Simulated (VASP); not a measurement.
# TiClO (Pmmn) in VASP: further runs

The runs below take TiClO through single point, with PBEsol+D4.

All numbers are computed with VASP 6.6.1; they aren't measurements. Logs are shortened: lines on timing, memory, paths and dates and some standing lists are left out, and cuts for length are marked.

## 1. The cell of the first run

Symmetry: Pmmn, No. 59, orthorhombic system. Conventional cell: a = 3.439 Å, b = 3.856 Å, c = 8.170 Å, α = 90.00°, β = 90.00°, γ = 90.00°. Within 2.6 Å of Ti (site symmetry mm2) lie 4 O at 1.98 to 2.30 Å and 2 Cl at 2.36 Å. Within 3.5 Å of Cl (site symmetry mm2) lie 2 Ti at 2.36 Å and 5 O at 3.15 to 3.32 Å and 2 Cl at 3.44 Å. O (site symmetry mm2) has 4 Ti at 1.98 to 2.30 Å within 2.6 Å.

## 2. Single point, PBEsol+D4

INCAR reads:

```
PREC = Accurate
ENCUT = 520
EDIFF = 1E-6
ISMEAR = -1
SIGMA = 0.1
LREAL = F
LASPH = T
NELM = 60
ALGO = Normal
ISIF = 2
LWAVE = F
LCHARG = T
GGA = PS
IVDW = 13
LELF = T
LVHAR = T
NBANDS = 34
```

KPOINTS reads:

```
regular mesh
0
Gamma
  8 7 4
```

POSCAR reads:

```
TiClO
1.0
    3.4390512106      0.0000000000      0.0000000000
    0.0000000000      3.8562142273      0.0000000000
    0.0000000000      0.0000000000      8.1702903021
Ti Cl O
2 2 2
Direct
    0.0000000000      0.5000000000      0.1220000000
    0.5000000000      0.0000000000      0.8780000000
    0.5000000000      0.5000000000      0.3200000000
    0.0000000000      0.0000000000      0.6800000000
    0.5000000000      0.5000000000      0.9350000000
    0.0000000000      0.0000000000      0.0650000000
```

Potentials or basis: VASP PAW PBE potentials, release 64 (Ti_sv, Cl, O).

Run with:

```
$ cat potpaw_PBE.64/Ti_sv/POTCAR potpaw_PBE.64/Cl/POTCAR potpaw_PBE.64/O/POTCAR > POTCAR
$ mpirun -np 1 vasp_std > vasp.out
```

OUTCAR:

```text
PREC = Accurate
   ENCUT = 520
   EDIFF = 1E-6
   ISMEAR = -1
   LREAL = F
   LASPH = T
   NELM = 60
   ISIF = 2
   GGA = PS
   IVDW = 13

 ion  position               nearest neighbor table
   1  0.000  0.500  0.122-   6 1.98   6 1.98   5 2.30   5 2.30   3 2.36   3 2.36
   2  0.500  0.000  0.878-   5 1.98   5 1.98   6 2.30   6 2.30   4 2.36   4 2.36
   3  0.500  0.500  0.320-   1 2.36   1 2.36
   4  0.000  0.000  0.680-   2 2.36   2 2.36
   5  0.500  0.500  0.935-   2 1.98   2 1.98   1 2.30   1 2.30
   6  0.000  0.000  0.065-   1 1.98   1 1.98   2 2.30   2 2.30

  LATTYP: Found a simple orthorhombic cell.
 ALAT       =     3.4390512106
 B/A-ratio  =     1.1213017752
 C/A-ratio  =     2.3757396450

  Lattice vectors:

 A1 = (   3.4390512106,   0.0000000000,   0.0000000000)
 A2 = (   0.0000000000,   3.8562142273,   0.0000000000)
 A3 = (   0.0000000000,   0.0000000000,   8.1702903021)

Analysis of symmetry for initial positions (statically):
=====================================================================
 Subroutine PRICEL returns:
 Original cell was already a primitive cell.

 Routine SETGRP: Setting up the symmetry group for a
 simple orthorhombic supercell.

 Subroutine GETGRP returns: Found  8 space group operations
 (whereof  4 operations were pure point group operations)
 out of a pool of  8 trial point group operations.

The static configuration has the point symmetry C_2v.
 The point group associated with its full space group is D_2h.

Analysis of symmetry for dynamics (positions and initial velocities):
=====================================================================
 Subroutine PRICEL returns:
 Original cell was already a primitive cell.

 Routine SETGRP: Setting up the symmetry group for a
 simple orthorhombic supercell.

 Subroutine GETGRP returns: Found  8 space group operations
 (whereof  4 operations were pure point group operations)
 out of a pool of  8 trial point group operations.

The dynamic configuration has the point symmetry C_2v.
 The point group associated with its full space group is D_2h.

 Subroutine INISYM returns: Found  8 space group operations
 (whereof  4 operations are pure point group operations),
 and found     1 'primitive' translations

----------------------------------------------------------------------------------------

                                     Primitive cell

  volume of cell :     108.3521

  direct lattice vectors                    reciprocal lattice vectors
     3.439051211  0.000000000  0.000000000     0.290777874  0.000000000  0.000000000
     0.000000000  3.856214227  0.000000000     0.000000000  0.259321692  0.000000000
     0.000000000  0.000000000  8.170290302     0.000000000  0.000000000  0.122394672

  length of vectors
     3.439051211  3.856214227  8.170290302     0.290777874  0.259321692  0.122394672

  position of ions in fractional coordinates (direct lattice)
     0.000000000  0.500000000  0.122000000
     0.500000000  0.000000000  0.878000000
     0.500000000  0.500000000  0.320000000
     0.000000000  0.000000000  0.680000000
     0.500000000  0.500000000  0.935000000
     0.000000000  0.000000000  0.065000000

  ion indices of the primitive-cell ions
   primitive index   ion index
                 1           1
                 2           2
                 3           3
                 4           4
                 5           5
                 6           6

----------------------------------------------------------------------------------------

 KPOINTS: regular mesh

Automatic generation of k-mesh.
 Grid dimensions read from file:
 generate k-points for:    8    7    4

 Generating k-lattice:

  Cartesian coordinates                     Fractional coordinates (reciprocal lattice)
     0.036347234  0.000000000  0.000000000     0.125000000  0.000000000  0.000000000
     0.000000000  0.037045956  0.000000000     0.000000000  0.142857143  0.000000000
     0.000000000  0.000000000  0.030598668     0.000000000  0.000000000  0.250000000

  Length of vectors
     0.036347234  0.037045956  0.030598668

  Shift w.r.t. Gamma in fractional coordinates (k-lattice)
     0.000000000  0.000000000  0.000000000

 Subroutine IBZKPT returns following result:
 ===========================================

 Found     60 irreducible k-points:

 Following reciprocal coordinates:
            Coordinates               Weight
  0.000000  0.000000  0.000000      1.000000
  0.125000  0.000000  0.000000      2.000000
  0.250000  0.000000  0.000000      2.000000
  0.375000  0.000000  0.000000      2.000000
  0.500000  0.000000  0.000000      1.000000
  0.000000  0.142857  0.000000      2.000000
[... 16 lines left out ...]
  0.250000  0.000000  0.250000      4.000000
  0.375000  0.000000  0.250000      4.000000
 [... further k-points ...]
   k-points           NKPTS =     60   k-points in BZ     NKDIM =     60   number of bands    NBANDS=     34
   number of dos      NEDOS =    301   number of ions     NIONS =      6
   total plane-waves  NPLWV =  53760
   dimension x,y,z NGX =    28 NGY =   30 NGZ =   64
   dimension x,y,z NGXF=    56 NGYF=   60 NGZF=  128
   ions per type =               2   2   2
   NGX,Y,Z   is equivalent  to a cutoff of  13.54, 12.93, 13.02 a.u.
   NGXF,Y,Z  is equivalent  to a cutoff of  27.07, 25.87, 26.04 a.u.
 SYSTEM =  unknown system
   PREC   = accura    normal or accurate (medium, high low for compatibility)
   ISTART =      0    job   : 0-new  1-cont  2-samecut
   ICHARG =      2    charge: 1-file 2-atom 10-const
   ISPIN  =      1    spin polarized calculation?
   LNONCOLLINEAR =      F non collinear calculations
   LSORBIT =      F    spin-orbit coupling
   LASPH  =      T    aspherical Exc in radial PAW
   ENCUT  =  520.0 eV  38.22 Ry    6.18 a.u.   6.39  7.17 15.19*2*pi/ulx,y,z
   NELM   =     60;   NELMIN=  2; NELMDL= -5     # of ELM steps
   EDIFF  = 0.1E-05   stopping-criterion for ELM
   LREAL  =      F    real-space projection
   EDIFFG = 0.1E-04   stopping-criterion for IOM
   NSW    =      0    number of steps for IOM
   IBRION =     -1    ionic relax: 0-MD 1-quasi-New 2-CG
   NFREE  =      0    steps in history (QN), initial steepest desc. (CG)
   ISIF   =      2    stress and relaxation
   ISYM   =      2    0-nonsym 1-usesym 2-fastsym
   POTIM  = 0.5000    time-step for ionic-motion
   TEBEG  =    0.0;   TEEND  =   0.0 temperature during run
   PSTRESS=    0.0 pullay stress
   NELECT =      50.0000    total number of electrons
   NUPDOWN=      -1.0000    fix difference up-down
   EMIN   =  10.00;   EMAX   =-10.00  energy-range for DOS
   EFERMI =   0.00;   METHOD = LEGACY
   ISMEAR =    -1;   SIGMA  =   0.10  broadening in eV -4-tet -1-fermi 0-gaus
   EFERMI_NEDOS =   21; number of points for ismear=-14 and -15
   IALGO  =     38    algorithm
   IMIX   =      4    mixing-type and parameters
     AMIX     =   0.40;   BMIX     =  1.00
     AMIX_MAG =   1.60;   BMIX_MAG =  1.00
  volume/ion in A,a.u.               =      18.06       121.87
  Fermi-wavevector in a.u.,A,eV,Ry     =   1.265083  2.390661 21.775245  1.600435
  Thomas-Fermi vector in A             =   2.398355
   LORBIT       =      0    0 simple, 1 ext, 2 COOP (PROOUT), +10 PAW based schemes
   GGA     = PS    functional components
   LHFCALC =     F    Hartree Fock is set to
   AEXX    =    0.0000 exact exchange contribution
   IVDW    =    13    specifies the selected vdW correction
   LEPSILON=     F    determine dielectric tensor
   LRPA    =     F    only Hartree local field effects (RPA)
 non-spin polarized calculation
  energy-cutoff  :      520.00
  volume of cell :      108.35
 maximum number of plane-waves:      2946
 NGX is ok and might be reduce to    28
   NGX = 13   NGY = 15   NGZ = 31

 number of electron      50.0000003 magnetization

 Free energy of the ion-electron system (eV)
  ---------------------------------------------------
  ext. energy  EPLUGINS =         0.00000000
  ---------------------------------------------------
  free energy    TOTEN  =       -44.69700230 eV

  energy without entropy =      -44.49972878  energy(sigma->0) =      -44.59836554

 E-fermi :   4.8467     XC(G=0):  -9.4831

 val. band max:        4.8352593873   @ k =   0.0000   0.1429   0.0000
 cond. band min:       4.8650993643   @ k =   0.2500   0.1429   0.5000
 fundamental gap:      0.0298399769
 Fermi energy:         4.8466643984

 k-point     1 :       0.0000    0.0000    0.0000
  band No.  band energies     occupation
      1     -53.4389      2.00000
      2     -53.4154      2.00000
      3     -29.9640      2.00000
      4     -29.8851      2.00000
      5     -29.7775      2.00000
      6     -29.7286      2.00000
[... 26 lines left out ...]
     33       6.8319      0.00000
     34       6.9925      0.00000

 k-point     2 :       0.1250    0.0000    0.0000
  band No.  band energies     occupation
      1     -53.4372      2.00000
      2     -53.4155      2.00000
      3     -29.9600      2.00000
      4     -29.8871      2.00000
      5     -29.7748      2.00000
      6     -29.7466      2.00000
[... 26 lines left out ...]
     33       6.9828      0.00000
     34       7.2158      0.00000

 k-point     3 :       0.2500    0.0000    0.0000
  band No.  band energies     occupation
      1     -53.4326      2.00000
      2     -53.4160      2.00000
      3     -29.9492      2.00000
      4     -29.8934      2.00000
      5     -29.7823      2.00000
      6     -29.7782      2.00000
[... 26 lines left out ...]
     33       7.1741      0.00000
     34       7.2998      0.00000
[... 704 lines left out ...]
 k-point    23 :       0.2500    0.0000    0.2500
  band No.  band energies     occupation
      1     -53.4326      2.00000
      2     -53.4160      2.00000
      3     -29.9492      2.00000
      4     -29.8934      2.00000
      5     -29.7823      2.00000
      6     -29.7781      2.00000
[... 26 lines left out ...]
     33       7.1341      0.00000
     34       7.2753      0.00000

 k-point    24 :       0.3750    0.0000    0.2500
  band No.  band energies     occupation
      1     -53.4268      2.00000
      2     -53.4178      2.00000
      3     -29.9341      2.00000
      4     -29.9039      2.00000
      5     -29.8121      2.00000
      6     -29.8020      2.00000
[... 26 lines left out ...]
     33       7.1742      0.00000
     34       7.3174      0.00000

 [... further k-points ...]

------------------------ aborting loop because EDIFF is reached ----------------------------------------

  DFT-D4 for vdW energy calculation

  Edisp (eV):   -0.61802

  FORCE on cell =-STRESS in cart. coord.  units (eV):
  Direction    XX          YY          ZZ          XY          YZ          ZX
  --------------------------------------------------------------------------------------
  -------------------------------------------------------------------------------------
  Total      -6.45161    -6.23585    -2.11251     0.00000     0.00000     0.00000
  in kB     -95.39844   -92.20814   -31.23724     0.00000     0.00000     0.00000
  external pressure =      -72.95 kB  Pullay stress =        0.00 kB

 VOLUME and BASIS-vectors are now :
 -----------------------------------------------------------------------------
  energy-cutoff  :      520.00
  volume of cell :      108.35
      direct lattice vectors                 reciprocal lattice vectors
     3.439051211  0.000000000  0.000000000     0.290777874  0.000000000  0.000000000
     0.000000000  3.856214227  0.000000000     0.000000000  0.259321692  0.000000000
     0.000000000  0.000000000  8.170290302     0.000000000  0.000000000  0.122394672

 POSITION                                       TOTAL-FORCE (eV/Angst)
 -----------------------------------------------------------------------------------
      0.00000      1.92811      0.99678         0.000000      0.000000     -1.769886
      1.71953      0.00000      7.17351         0.000000      0.000000      1.769886
      1.71953      1.92811      2.61449         0.000000      0.000000      0.434255
      0.00000      0.00000      5.55580         0.000000      0.000000     -0.434255
      1.71953      1.92811      7.63922         0.000000      0.000000      0.294483
      0.00000      0.00000      0.53107         0.000000      0.000000     -0.294483
 -----------------------------------------------------------------------------------
    total drift:                                0.000000      0.000000      0.000000

  FREE ENERGIE OF THE ION-ELECTRON SYSTEM (eV)
  ---------------------------------------------------
  free  energy   TOTEN  =       -45.3150266006 eV

  energy  without entropy=      -45.1177530747  energy(sigma->0) =      -45.21638984
```

It took 3 min on 1 thread of Intel Xeon Platinum 8375C at 2.90GHz (Ice Lake), shared host; peak memory 0.33 GiB.

What came out:

```yaml
Free_energy: -45.3150 eV
Pressure: -7.3 GPa
Largest_force: 1.770 eV/Å
Band_gap_on_the_k_mesh: zero (bands 25 and 26 overlap by 0.67 eV)
Dispersion_energy_per_atom: -0.103 eV
```

Forces in eV/Å, atoms in the order of the input:
```
Ti   0.000  0.000 -1.770
Ti   0.000  0.000  1.770
Cl   0.000  0.000  0.434
Cl   0.000  0.000 -0.434
O    0.000  0.000  0.294
O    0.000  0.000 -0.294
```

Stress tensor (GPa, compression positive):
```
-9.54  0.00  0.00
 0.00 -9.22  0.00
 0.00  0.00 -3.12
```

Caveat: the stress differs along the axes, from -10 to -3 GPa; the PAW data sets were made with another functional, which shifts forces and pressure a little; semilocal functionals often make such compounds metallic where correlation or magnetic order opens a gap, which also shifts bond lengths.

## 3. Single point, PBEsol+D4

This run uses another cell than the first one, of 18.52 Å³/atom.

INCAR reads:

```
SYSTEM = TiClO
PREC     = Accurate       ! precision mode
ENCUT    = 520            ! plane-wave cutoff, eV
EDIFF    = 1E-6           ! SCF threshold, eV
ISMEAR   = -1             ! smearing method
SIGMA    = 0.1            ! smearing width, eV
LREAL    = .False.        ! projectors in reciprocal space
LASPH    = .True.         ! aspherical terms in the spheres
NELM     = 80             ! most SCF steps
ALGO     = Normal         ! electronic algorithm
ISIF     = 2              ! what is computed and relaxed
LWAVE    = .False.        ! write WAVECAR
LCHARG   = .False.        ! write CHGCAR
GGA      = PS             ! functional
IVDW     = 13             ! dispersion correction
NBANDS   = 34             ! bands
```

KPOINTS reads:

```
regular mesh
0
Gamma
  8 7 4
  0 0 0
```

POSCAR, as its differences from that of step 2:

```diff
@@ -2,5 +2,5 @@
 1.0
-    3.4390512106      0.0000000000      0.0000000000
-    0.0000000000      3.8562142273      0.0000000000
-    0.0000000000      0.0000000000      8.1702903021
+    3.4678312199      0.0000000000      0.0000000000
+    0.0000000000      3.8884853027      0.0000000000
+    0.0000000000      0.0000000000      8.2386641111
 Ti Cl O
```

Potentials or basis: VASP PAW PBE potentials, release 64 (Ti_sv, Cl, O).

Run with:

```
$ cat potpaw_PBE.64/Ti_sv/POTCAR potpaw_PBE.64/Cl/POTCAR potpaw_PBE.64/O/POTCAR > POTCAR
$ mpirun -np 1 vasp_std > vasp.out
```

It took 3.3 min on 1 thread of Intel Xeon Platinum 8375C at 2.90GHz (Ice Lake), shared host; peak memory 0.34 GiB.

Results (log left out):

```yaml
Free_energy: -45.1750 eV
Pressure: -9.2 GPa
Largest_force: 1.748 eV/Å
Band_gap_on_the_k_mesh: zero (bands 25 and 26 overlap by 0.65 eV)
Dispersion_energy_per_atom: -0.100 eV
```

Forces on the atoms (eV/Å):
```
Ti   0.000  0.000 -1.748
Ti   0.000  0.000  1.748
Cl   0.000  0.000  0.181
Cl   0.000  0.000 -0.181
O    0.000  0.000  0.307
O    0.000  0.000 -0.307
```

Stress tensor (GPa, compression positive):
```
-11.14   0.00   0.00
  0.00 -11.58   0.00
  0.00   0.00  -4.96
```

Levels at points of the mesh, in eV from the Fermi level:
| k point | band 22 | band 23 | band 24 | band 25 | band 26 | band 27 |
| --- | --- | --- | --- | --- | --- | --- |
| (0.00, 0.00, 0.00) | -4.15 | -3.94 | -3.54 | -0.47 | -0.31 | -0.08 |
| (0.50, 0.00, 0.00) | -4.14 | -4.00 | -4.00 | 0.08 | 0.08 | 0.59 |
| (0.00, 0.00, 0.50) | -4.17 | -4.16 | -3.57 | -0.44 | -0.31 | -0.09 |
| (0.50, 0.00, 0.50) | -4.19 | -4.00 | -4.00 | 0.08 | 0.08 | 0.60 |

Caveat: the stress differs along the axes, from -12 to -5 GPa; the PAW data sets were made with another functional, which shifts forces and pressure a little; semilocal functionals often make such compounds metallic where correlation or magnetic order opens a gap, which also shifts bond lengths.

The gap in the log of VASP goes by the Fermi energy; the results here count the filled bands.